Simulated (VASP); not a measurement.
# YSe (I4/mmm) in VASP: single point with PBEsol

Aim: the single point of YSe with PBEsol.

Everything below comes from runs of VASP 6.6.1. Logs are shortened: lines on timing, memory, paths and dates and some standing lists are left out, and cuts for length are marked.

### 1 The cell of the first run

It takes space group I4/mmm (No. 139, tetragonal). The conventional cell has a = 4.391 Å, b = 4.391 Å, c = 5.980 Å, α = 90.00°, β = 90.00°, γ = 90.00°. Within 3.9 Å of Y (site symmetry 4/mmm) lie 6 Se at 2.99 to 3.10 Å. Se (site symmetry 4/mmm) has 6 Y at 2.99 to 3.10 Å within 3.9 Å.

### 2 Single point, PBEsol (strain +0.080 along x and y, +0.040 along z)

The input, INCAR:

```
ALGO = Fast ; EDIFF = 1E-7
ENCUT = 520 ; GGA = PS
ISIF = 2 ; ISMEAR = 0
LASPH = True ; LCHARG = False
LREAL = False ; LWAVE = False
NBANDS = 16 ; NELM = 60
PREC = Accurate ; SIGMA = 0.15
```

The input, KPOINTS:

```
k-points
0
Gamma
  14 14 14
```

The input, POSCAR:

```
YSe
1.0
    0.0000000000      3.1050000000      2.9900000000
    3.1050000000      0.0000000000      2.9900000000
    3.1050000000      3.1050000000      0.0000000000
Y Se
1 1
Direct
    0.0000000000      0.0000000000      0.0000000000
    0.5000000000      0.5000000000      0.5000000000
```

Potentials or basis: VASP PAW PBE potentials, release 64 (Y_sv, Se).

Run with:

```console
cat potpaw_PBE.64/Y_sv/POTCAR potpaw_PBE.64/Se/POTCAR > POTCAR
mpirun -np 1 vasp_std > vasp.out
```

OUTCAR:

```text
EDIFF = 1E-7
   ENCUT = 520
   GGA = PS
   ISIF = 2
   ISMEAR = 0
   LASPH = True
   LREAL = False
   NELM = 60
   PREC = Accurate

 ion  position               nearest neighbor table
   1  0.000  0.000  0.000-   2 2.99   2 2.99   2 3.10   2 3.10   2 3.10   2 3.10
   2  0.500  0.500  0.500-   1 2.99   1 2.99   1 3.10   1 3.10   1 3.10   1 3.10

  LATTYP: Found a body centered tetragonal cell.
 ALAT       =     4.3911331112
 C/A-ratio  =     1.3618352823

  Lattice vectors:

 A1 = (   0.0000000000,  -3.1050000000,  -2.9900000000)
 A2 = (   0.0000000000,   3.1050000000,  -2.9900000000)
 A3 = (   3.1050000000,   0.0000000000,   2.9900000000)

Analysis of symmetry for initial positions (statically):
=====================================================================
 Subroutine PRICEL returns:
 Original cell was already a primitive cell.

 Routine SETGRP: Setting up the symmetry group for a
 body centered tetragonal supercell.

 Subroutine GETGRP returns: Found 16 space group operations
 (whereof 16 operations were pure point group operations)
 out of a pool of 16 trial point group operations.

The static configuration has the point symmetry D_4h.

Analysis of symmetry for dynamics (positions and initial velocities):
=====================================================================
 Subroutine PRICEL returns:
 Original cell was already a primitive cell.

 Routine SETGRP: Setting up the symmetry group for a
 body centered tetragonal supercell.

 Subroutine GETGRP returns: Found 16 space group operations
 (whereof 16 operations were pure point group operations)
 out of a pool of 16 trial point group operations.

The dynamic configuration has the point symmetry D_4h.

 Subroutine INISYM returns: Found 16 space group operations
 (whereof 16 operations are pure point group operations),
 and found     1 'primitive' translations

----------------------------------------------------------------------------------------

                                     Primitive cell

  volume of cell :      57.6533

  direct lattice vectors                    reciprocal lattice vectors
     0.000000000  3.105000000  2.990000000    -0.161030596  0.161030596  0.167224080
     3.105000000  0.000000000  2.990000000     0.161030596 -0.161030596  0.167224080
     3.105000000  3.105000000  0.000000000     0.161030596  0.161030596 -0.167224080

  length of vectors
     4.310582907  4.310582907  4.391133111     0.282534243  0.282534243  0.282534243

  position of ions in fractional coordinates (direct lattice)
     0.000000000  0.000000000  0.000000000
     0.500000000  0.500000000  0.500000000

  ion indices of the primitive-cell ions
   primitive index   ion index
                 1           1
                 2           2

----------------------------------------------------------------------------------------

 KPOINTS: k-points

Automatic generation of k-mesh.
 Grid dimensions read from file:
 generate k-points for:   14   14   14

 Generating k-lattice:

  Cartesian coordinates                     Fractional coordinates (reciprocal lattice)
    -0.011502185  0.011502185  0.011944577     0.071428571  0.000000000  0.000000000
     0.011502185 -0.011502185  0.011944577     0.000000000  0.071428571  0.000000000
     0.011502185  0.011502185 -0.011944577     0.000000000  0.000000000  0.071428571

  Length of vectors
     0.020181017  0.020181017  0.020181017

  Shift w.r.t. Gamma in fractional coordinates (k-lattice)
     0.000000000  0.000000000  0.000000000

 Subroutine IBZKPT returns following result:
 ===========================================

 Found    244 irreducible k-points:

 Following reciprocal coordinates:
            Coordinates               Weight
  0.000000  0.000000  0.000000      1.000000
  0.071429 -0.000000  0.000000      8.000000
  0.142857  0.000000  0.000000      8.000000
  0.214286  0.000000  0.000000      8.000000
  0.285714  0.000000  0.000000      8.000000
  0.357143  0.000000  0.000000      8.000000
[... 16 lines left out ...]
  0.214286  0.142857  0.000000      8.000000
  0.285714  0.142857  0.000000      8.000000
 [... further k-points ...]
   k-points           NKPTS =    244   k-points in BZ     NKDIM =    244   number of bands    NBANDS=     16
   number of dos      NEDOS =    301   number of ions     NIONS =      2
   total plane-waves  NPLWV =  36864
   dimension x,y,z NGX =    32 NGY =   32 NGZ =   36
   dimension x,y,z NGXF=    64 NGYF=   64 NGZF=   72
   ions per type =               1   1
   NGX,Y,Z   is equivalent  to a cutoff of  12.34, 12.34, 13.63 a.u.
   NGXF,Y,Z  is equivalent  to a cutoff of  24.68, 24.68, 27.26 a.u.
 SYSTEM =  unknown system
   PREC   = accura    normal or accurate (medium, high low for compatibility)
   ISTART =      0    job   : 0-new  1-cont  2-samecut
   ICHARG =      2    charge: 1-file 2-atom 10-const
   ISPIN  =      1    spin polarized calculation?
   LNONCOLLINEAR =      F non collinear calculations
   LSORBIT =      F    spin-orbit coupling
   LASPH  =      T    aspherical Exc in radial PAW
   ENCUT  =  520.0 eV  38.22 Ry    6.18 a.u.   8.01  8.01  8.16*2*pi/ulx,y,z
   NELM   =     60;   NELMIN=  2; NELMDL= -5     # of ELM steps
   EDIFF  = 0.1E-06   stopping-criterion for ELM
   LREAL  =      F    real-space projection
   EDIFFG = 0.1E-05   stopping-criterion for IOM
   NSW    =      0    number of steps for IOM
   IBRION =     -1    ionic relax: 0-MD 1-quasi-New 2-CG
   NFREE  =      0    steps in history (QN), initial steepest desc. (CG)
   ISIF   =      2    stress and relaxation
   ISYM   =      2    0-nonsym 1-usesym 2-fastsym
   POTIM  = 0.5000    time-step for ionic-motion
   TEBEG  =    0.0;   TEEND  =   0.0 temperature during run
   PSTRESS=    0.0 pullay stress
   NELECT =      17.0000    total number of electrons
   NUPDOWN=      -1.0000    fix difference up-down
   EMIN   =  10.00;   EMAX   =-10.00  energy-range for DOS
   EFERMI =   0.00;   METHOD = LEGACY
   ISMEAR =     0;   SIGMA  =   0.15  broadening in eV -4-tet -1-fermi 0-gaus
   EFERMI_NEDOS =   21; number of points for ismear=-14 and -15
   IALGO  =     68    algorithm
   IMIX   =      4    mixing-type and parameters
     AMIX     =   0.40;   BMIX     =  1.00
     AMIX_MAG =   1.60;   BMIX_MAG =  1.00
  volume/ion in A,a.u.               =      28.83       194.53
  Fermi-wavevector in a.u.,A,eV,Ry     =   1.089640  2.059121 16.154404  1.187315
  Thomas-Fermi vector in A             =   2.225847
   LORBIT       =      0    0 simple, 1 ext, 2 COOP (PROOUT), +10 PAW based schemes
   GGA     = PS    functional components
   LHFCALC =     F    Hartree Fock is set to
   AEXX    =    0.0000 exact exchange contribution
   IVDW    =     0    specifies the selected vdW correction
   LEPSILON=     F    determine dielectric tensor
   LRPA    =     F    only Hartree local field effects (RPA)
 non-spin polarized calculation
 RMM-DIIS sequential band-by-band and
 Gauss-broadening in eV      SIGMA  =   0.15
  energy-cutoff  :      520.00
  volume of cell :       57.65
 maximum number of plane-waves:      1575
   NGX = 17   NGY = 17   NGZ = 17

 number of electron      17.0000001 magnetization

 Free energy of the ion-electron system (eV)
  ---------------------------------------------------
  ext. energy  EPLUGINS =         0.00000000
  ---------------------------------------------------
  free energy    TOTEN  =       -13.86436980 eV

  energy without entropy =      -13.84763963  energy(sigma->0) =      -13.85600472

 E-fermi :   4.5154     XC(G=0):  -9.4872

 val. band max:        4.5141480807   @ k =   0.2857   0.0714   0.0000
 cond. band min:       4.5229910769   @ k =  -0.4286   0.2857   0.0714
 fundamental gap:      0.0088429962
 Fermi energy:         4.5153905778

 k-point     1 :       0.0000    0.0000    0.0000
  band No.  band energies     occupation
      1     -39.6620      2.00000
      2     -19.6100      2.00000
      3     -19.6100      2.00000
      4     -19.5935      2.00000
      5      -9.9687      2.00000
      6       1.5278      2.00000
[... 8 lines left out ...]
     15      10.4770      0.00000
     16      14.4751      0.00000

 k-point     2 :       0.0714   -0.0000    0.0000
  band No.  band energies     occupation
      1     -39.6617      2.00000
      2     -19.6140      2.00000
      3     -19.6106      2.00000
      4     -19.5956      2.00000
      5      -9.9411      2.00000
      6       1.2163      2.00000
[... 8 lines left out ...]
     15      10.6264      0.00000
     16      13.8869      0.00000

 k-point     3 :       0.1429    0.0000    0.0000
  band No.  band energies     occupation
      1     -39.6610      2.00000
      2     -19.6276      2.00000
      3     -19.6124      2.00000
      4     -19.5986      2.00000
      5      -9.8624      2.00000
      6       0.5736      2.00000
[... 8 lines left out ...]
     15      10.9525      0.00000
     16      12.9708      0.00000

 k-point     4 :       0.2143    0.0000    0.0000
  band No.  band energies     occupation
      1     -39.6599      2.00000
      2     -19.6495      2.00000
      3     -19.6149      2.00000
      4     -19.6008      2.00000
      5      -9.7456      2.00000
      6      -0.1053      2.00000
[... 8 lines left out ...]
     15      10.8809      0.00000
     16      12.6217      0.00000
[... 324 lines left out ...]
 k-point    22 :       0.1429    0.1429    0.0000
  band No.  band energies     occupation
      1     -39.6605      2.00000
      2     -19.6173      2.00000
      3     -19.6173      2.00000
      4     -19.6153      2.00000
      5      -9.8170      2.00000
      6       0.2136      2.00000
[... 8 lines left out ...]
     15      11.2256      0.00000
     16      12.8964      0.00000

 k-point    23 :       0.2143    0.1429    0.0000
  band No.  band energies     occupation
      1     -39.6597      2.00000
      2     -19.6354      2.00000
      3     -19.6208      2.00000
      4     -19.6139      2.00000
      5      -9.7359      2.00000
      6      -0.1891      2.00000
[... 8 lines left out ...]
     15      11.4089      0.00000
     16      12.0724      0.00000

 k-point    24 :       0.2857    0.1429    0.0000
  band No.  band energies     occupation
      1     -39.6586      2.00000
      2     -19.6580      2.00000
      3     -19.6242      2.00000
      4     -19.6131      2.00000
      5      -9.6328      2.00000
      6      -0.5831      2.00000
[... 8 lines left out ...]
     15      10.7536      0.00000
     16      11.7044      0.00000

 [... further k-points ...]

------------------------ aborting loop because EDIFF is reached ----------------------------------------

  FORCE on cell =-STRESS in cart. coord.  units (eV):
  Direction    XX          YY          ZZ          XY          YZ          ZX
  --------------------------------------------------------------------------------------
  -------------------------------------------------------------------------------------
  Total       -4.3257720     -4.3257720     -3.6408615      0.0000000      0.0000000     -0.0000000
  in kB     -120.2125522   -120.2125522   -101.1789931      0.0000000      0.0000000     -0.0000000
  external PRESSURE =    -113.8680325 kB  Pullay stress =       0.0000000 kB

 VOLUME and BASIS-vectors are now :
 -----------------------------------------------------------------------------
  energy-cutoff  :      520.00
  volume of cell :       57.65
      direct lattice vectors                 reciprocal lattice vectors
     0.000000000  3.105000000  2.990000000    -0.161030596  0.161030596  0.167224080
     3.105000000  0.000000000  2.990000000     0.161030596 -0.161030596  0.167224080
     3.105000000  3.105000000  0.000000000     0.161030596  0.161030596 -0.167224080

 POSITION                                       TOTAL-FORCE (eV/Angst)
 -----------------------------------------------------------------------------------
      0.00000      0.00000      0.00000         0.000000      0.000000      0.000000
      3.10500      3.10500      2.99000         0.000000      0.000000      0.000000
 -----------------------------------------------------------------------------------
    total drift:                                0.000000     -0.000000     -0.000000

  FREE ENERGIE OF THE ION-ELECTRON SYSTEM (eV)
  ---------------------------------------------------
  free  energy   TOTEN  =       -13.8643698032 eV

  energy  without entropy=      -13.8476396268  energy(sigma->0) =      -13.85600472
```

Run time: 7 min. Hardware: 1 thread of Oxide Virtual Turin-like, shared host; peak memory 0.38 GiB.

What came out:

| Property | Result |
| --- | --- |
| Free energy | -13.8644 eV |
| Pressure | -11.4 GPa |
| Band gap on the k mesh | zero (an odd number of electrons rules out a gap without spin polarisation) |

Levels at points of the mesh, in eV from the Fermi level:
| k point | band 6 | band 7 | band 8 | band 9 | band 10 | band 11 | band 12 | band 13 |
| --- | --- | --- | --- | --- | --- | --- | --- | --- |
| (0.00, 0.00, 0.00) | -2.99 | -2.99 | -2.98 | -0.54 | -0.17 | -0.17 | 0.08 | 0.40 |
| (0.50, 0.00, 0.00) | -6.09 | -4.35 | -4.33 | 1.32 | 1.67 | 1.76 | 1.80 | 4.08 |
| (0.50, 0.50, 0.00) | -5.01 | -3.82 | -3.82 | -1.62 | 1.36 | 1.36 | 2.38 | 2.38 |
| (0.50, 0.00, 0.50) | -5.12 | -3.74 | -3.67 | -1.61 | 1.16 | 1.52 | 2.31 | 2.31 |

Caveat: the cell differs from its parent crystal (strain +0.080 along x and y, +0.040 along z); the cell stands under tension; the PAW data sets were made with another functional, which shifts forces and pressure a little.
